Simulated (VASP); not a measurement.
# IrPt3 (Pm-3m) in VASP: relaxation of cell and atoms with PBEsol+D3(BJ)

Aim: the relaxation of cell and atoms of IrPt3 with PBEsol+D3(BJ).

Everything below comes from runs of VASP 6.6.1. Logs are shortened: lines on timing, memory, paths and dates and some standing lists are left out, and cuts for length are marked.

## (1) The cell of the first run

Symmetry: Pm-3m, No. 221, cubic system. The conventional cell has a = 3.951 Å, b = 3.951 Å, c = 3.951 Å, α = 90.00°, β = 90.00°, γ = 90.00°. Ir (site symmetry m-3m) has 12 Pt at 2.79 Å within 3.7 Å. Within 3.7 Å of Pt (site symmetry 4/mmm) lie 4 Ir at 2.79 Å and 8 Pt at 2.79 Å.

## (2) Relaxation of cell and atoms, PBEsol+D3(BJ)

Input file INCAR:

```
PREC = Accurate ; ENCUT = 500
EDIFF = 1E-7 ; ISMEAR = 1
SIGMA = 0.05 ; LREAL = False
LASPH = True ; NELM = 120
ALGO = Normal ; ISIF = 3
LWAVE = False ; LCHARG = False
GGA = PS ; IVDW = 12
IBRION = 2 ; NSW = 50
EDIFFG = -0.01 ; GGA_COMPAT = False
NELMIN = 4
```

Input file KPOINTS:

```
regular mesh
0
Gamma
  6 6 6
```

Input file POSCAR:

```
IrPt3
1.0
    3.9512530000      0.0000000000      0.0000000000
    0.0000000000      3.9512530000      0.0000000000
    0.0000000000      0.0000000000      3.9512530000
Ir Pt
1 3
Direct
    0.0000000000      0.0000000000      0.0000000000
    0.0000000000      0.5000000000      0.5000000000
    0.5000000000      0.0000000000      0.5000000000
    0.5000000000      0.5000000000      0.0000000000
```

Potentials or basis: VASP PAW PBE potentials, release 64 (Ir, Pt).

The run is started by

```bash
> cat potpaw_PBE.64/Ir/POTCAR potpaw_PBE.64/Pt/POTCAR > POTCAR
> mpirun -np 1 vasp_std > vasp.out
```

OUTCAR:

```text
PREC = Accurate
   ENCUT = 500
   EDIFF = 1E-7
   ISMEAR = 1
   LREAL = False
   LASPH = True
   NELM = 120
   ISIF = 3
   GGA = PS
   IVDW = 12
   IBRION = 2
   NSW = 50
   EDIFFG = -0.01
   NELMIN = 4
 IVDW          = 12

 ion  position               nearest neighbor table
   1  0.000  0.000  0.000-   2 2.79   3 2.79   4 2.79   2 2.79   3 2.79   2 2.79   4 2.79   2 2.79
                             3 2.79   4 2.79   3 2.79   4 2.79
   2  0.000  0.500  0.500-   1 2.79   3 2.79   4 2.79   1 2.79   4 2.79   1 2.79   3 2.79   1 2.79
                             3 2.79   4 2.79   4 2.79   3 2.79
   3  0.500  0.000  0.500-   1 2.79   2 2.79   4 2.79   1 2.79   4 2.79   2 2.79   4 2.79   4 2.79
                             1 2.79   2 2.79   1 2.79   2 2.79
   4  0.500  0.500  0.000-   1 2.79   2 2.79   3 2.79   2 2.79   3 2.79   1 2.79   3 2.79   3 2.79
                             1 2.79   2 2.79   2 2.79   1 2.79

  LATTYP: Found a simple cubic cell.
 ALAT       =     3.9512530000

  Lattice vectors:

 A1 = (   3.9512530000,   0.0000000000,   0.0000000000)
 A2 = (   0.0000000000,   3.9512530000,   0.0000000000)
 A3 = (   0.0000000000,   0.0000000000,   3.9512530000)

Analysis of symmetry for initial positions (statically):
=====================================================================
 Subroutine PRICEL returns:
 Original cell was already a primitive cell.

 Routine SETGRP: Setting up the symmetry group for a
 simple cubic supercell.

 Subroutine GETGRP returns: Found 48 space group operations
 (whereof 48 operations were pure point group operations)
 out of a pool of 48 trial point group operations.

The static configuration has the point symmetry O_h .

Analysis of symmetry for dynamics (positions and initial velocities):
=====================================================================
 Subroutine PRICEL returns:
 Original cell was already a primitive cell.

 Routine SETGRP: Setting up the symmetry group for a
 simple cubic supercell.

 Subroutine GETGRP returns: Found 48 space group operations
 (whereof 48 operations were pure point group operations)
 out of a pool of 48 trial point group operations.

The dynamic configuration has the point symmetry O_h .

 Subroutine INISYM returns: Found 48 space group operations
 (whereof 48 operations are pure point group operations),
 and found     1 'primitive' translations

----------------------------------------------------------------------------------------

                                     Primitive cell

  volume of cell :      61.6885

  direct lattice vectors                    reciprocal lattice vectors
     3.951253000  0.000000000  0.000000000     0.253084275  0.000000000  0.000000000
     0.000000000  3.951253000  0.000000000     0.000000000  0.253084275  0.000000000
     0.000000000  0.000000000  3.951253000     0.000000000  0.000000000  0.253084275

  length of vectors
     3.951253000  3.951253000  3.951253000     0.253084275  0.253084275  0.253084275

  position of ions in fractional coordinates (direct lattice)
     0.000000000  0.000000000  0.000000000
     0.000000000  0.500000000  0.500000000
     0.500000000  0.000000000  0.500000000
     0.500000000  0.500000000  0.000000000

  ion indices of the primitive-cell ions
   primitive index   ion index
                 1           1
                 2           2
                 3           3
                 4           4

----------------------------------------------------------------------------------------

 KPOINTS: regular mesh

Automatic generation of k-mesh.
 Grid dimensions read from file:
 generate k-points for:    6    6    6

 Generating k-lattice:

  Cartesian coordinates                     Fractional coordinates (reciprocal lattice)
     0.042180712  0.000000000  0.000000000     0.166666667  0.000000000  0.000000000
     0.000000000  0.042180712  0.000000000     0.000000000  0.166666667  0.000000000
     0.000000000  0.000000000  0.042180712     0.000000000  0.000000000  0.166666667

  Length of vectors
     0.042180712  0.042180712  0.042180712

  Shift w.r.t. Gamma in fractional coordinates (k-lattice)
     0.000000000  0.000000000  0.000000000

 Subroutine IBZKPT returns following result:
 ===========================================

 Found     20 irreducible k-points:

 Following reciprocal coordinates:
            Coordinates               Weight
  0.000000  0.000000  0.000000      1.000000
  0.166667  0.000000  0.000000      6.000000
  0.333333  0.000000  0.000000      6.000000
  0.500000  0.000000  0.000000      3.000000
  0.166667  0.166667  0.000000     12.000000
  0.333333  0.166667  0.000000     24.000000
[... 12 lines left out ...]
  0.500000  0.500000  0.333333      6.000000
  0.500000  0.500000  0.500000      1.000000
   k-points           NKPTS =     20   k-points in BZ     NKDIM =     20   number of bands    NBANDS=     23
   number of dos      NEDOS =    301   number of ions     NIONS =      4
   total plane-waves  NPLWV =  27000
   dimension x,y,z NGX =    30 NGY =   30 NGZ =   30
   dimension x,y,z NGXF=    60 NGYF=   60 NGZF=   60
   ions per type =               1   3
   NGX,Y,Z   is equivalent  to a cutoff of  12.62, 12.62, 12.62 a.u.
   NGXF,Y,Z  is equivalent  to a cutoff of  25.24, 25.24, 25.24 a.u.
 SYSTEM =  unknown system
   PREC   = accura    normal or accurate (medium, high low for compatibility)
   ISTART =      0    job   : 0-new  1-cont  2-samecut
   ICHARG =      2    charge: 1-file 2-atom 10-const
   ISPIN  =      1    spin polarized calculation?
   LNONCOLLINEAR =      F non collinear calculations
   LSORBIT =      F    spin-orbit coupling
   LASPH  =      T    aspherical Exc in radial PAW
   ENCUT  =  500.0 eV  36.75 Ry    6.06 a.u.   7.20  7.20  7.20*2*pi/ulx,y,z
   NELM   =    120;   NELMIN=  4; NELMDL= -5     # of ELM steps
   EDIFF  = 0.1E-06   stopping-criterion for ELM
   LREAL  =      F    real-space projection
   EDIFFG = -.1E-01   stopping-criterion for IOM
   NSW    =     50    number of steps for IOM
   IBRION =      2    ionic relax: 0-MD 1-quasi-New 2-CG
   NFREE  =      1    steps in history (QN), initial steepest desc. (CG)
   ISIF   =      3    stress and relaxation
   ISYM   =      2    0-nonsym 1-usesym 2-fastsym
   POTIM  = 0.5000    time-step for ionic-motion
   TEBEG  =    0.0;   TEEND  =   0.0 temperature during run
   PSTRESS=    0.0 pullay stress
   NELECT =      39.0000    total number of electrons
   NUPDOWN=      -1.0000    fix difference up-down
   EMIN   =  10.00;   EMAX   =-10.00  energy-range for DOS
   EFERMI =   0.00;   METHOD = LEGACY
   ISMEAR =     1;   SIGMA  =   0.05  broadening in eV -4-tet -1-fermi 0-gaus
   EFERMI_NEDOS =   21; number of points for ismear=-14 and -15
   IALGO  =     38    algorithm
   IMIX   =      4    mixing-type and parameters
     AMIX     =   0.40;   BMIX     =  1.00
     AMIX_MAG =   1.60;   BMIX_MAG =  1.00
  volume/ion in A,a.u.               =      15.42       104.07
  Fermi-wavevector in a.u.,A,eV,Ry     =   1.405060  2.655178 26.860534  1.974194
  Thomas-Fermi vector in A             =   2.527559
   LORBIT       =      0    0 simple, 1 ext, 2 COOP (PROOUT), +10 PAW based schemes
   GGA     = PS    functional components
   LHFCALC =     F    Hartree Fock is set to
   AEXX    =    0.0000 exact exchange contribution
   IVDW    =    12    specifies the selected vdW correction
   LEPSILON=     F    determine dielectric tensor
   LRPA    =     F    only Hartree local field effects (RPA)
 conjugate gradient relaxation of ions
 non-spin polarized calculation
 Methfessel and Paxton  Order N= 1 SIGMA  =   0.05
  energy-cutoff  :      500.00
  volume of cell :       61.69
 maximum number of plane-waves:      1596
 NGX is ok and might be reduce to    30
   NGX = 15   NGY = 15   NGZ = 15

--------------------------------------- Ionic step        1  -------------------------------------------

 number of electron      39.0000009 magnetization

 Free energy of the ion-electron system (eV)
  ---------------------------------------------------
  ext. energy  EPLUGINS =         0.00000000
  ---------------------------------------------------
  free energy    TOTEN  =       -30.31173111 eV

  energy without entropy =      -30.31092687  energy(sigma->0) =      -30.31146303

------------------------ aborting loop because EDIFF is reached ----------------------------------------

 Edisp (eV)   -2.84954

 E8    (eV) :    -1.9532

  FORCE on cell =-STRESS in cart. coord.  units (eV):
  Direction    XX          YY          ZZ          XY          YZ          ZX
  --------------------------------------------------------------------------------------
  -------------------------------------------------------------------------------------
  Total      -7.44309    -7.44309    -7.44309     0.00000    -0.00000     0.00000
  in kB    -193.31223  -193.31223  -193.31223     0.00000    -0.00000     0.00000
  external pressure =     -193.31 kB  Pullay stress =        0.00 kB
[... 149 lines left out ...]
  energy  without entropy=      -33.4226125190  energy(sigma->0) =      -33.42325356

--------------------------------------- Ionic step        5  -------------------------------------------

 number of electron      38.9999988 magnetization

 Free energy of the ion-electron system (eV)
  ---------------------------------------------------
  ext. energy  EPLUGINS =         0.00000000
  ---------------------------------------------------
  free energy    TOTEN  =       -30.37112228 eV

  energy without entropy =      -30.37015940  energy(sigma->0) =      -30.37080132

 E-fermi :  11.5250     XC(G=0): -13.9232

 val. band max:       11.5159658816   @ k =   0.3333   0.3333   0.1667
 cond. band min:      11.5508925064   @ k =   0.5000   0.3333   0.3333
 fundamental gap:      0.0349266248
 Fermi energy:        11.5250017558

 k-point     1 :       0.0000    0.0000    0.0000
  band No.  band energies     occupation
      1       0.6142      2.00000
      2       3.7828      2.00000
      3       3.8357      2.00000
      4       3.8357      2.00000
      5       4.3226      2.00000
      6       4.3226      2.00000
[... 544 lines left out ...]
  FREE ENERGIE OF THE ION-ELECTRON SYSTEM (eV)
  ---------------------------------------------------
  free  energy   TOTEN  =       -33.4237841009 eV

  energy  without entropy=      -33.4228212168  energy(sigma->0) =      -33.42346314

 reached required accuracy - stopping structural energy minimisation
```

Run time: 2.4 min. Hardware: 1 thread of Intel Xeon (Emerald Rapids), shared host; peak memory 0.2 GiB.

Results:

```yaml
Free_energy: -33.4238 eV
Relaxed_volume: 14.41 Å³/atom
Relaxed_cell: a = 3.863 Å, b = 3.863 Å, c = 3.863 Å, α = 90.00°, β = 90.00°, γ = 90.00°
Space_group_after_relaxing_to_0.1_Å: Pm-3m (No. 221)
Pressure_after_relaxing: 0.0 GPa
Band_gap_on_the_k_mesh: zero (an odd number of electrons rules out a gap without spin polarisation)
Dispersion_energy_per_atom: -0.763 eV
```

Final structure:
```
Ir Pt
1.0
     3.86261    0.00000    0.00000
     0.00000    3.86261    0.00000
     0.00000    0.00000    3.86261
Ir Pt
1 3
Cartesian
  0.0000 0.0000 0.0000
  0.0000 1.9313 1.9313
  1.9313 0.0000 1.9313
  1.9313 1.9313 0.0000
```

Caveat: the PAW data sets were made with another functional, which shifts forces and pressure a little; spin-orbit coupling is left out, which moves the levels of the heavy elements.

The gap in the log of VASP goes by the Fermi energy; the results here count the filled bands.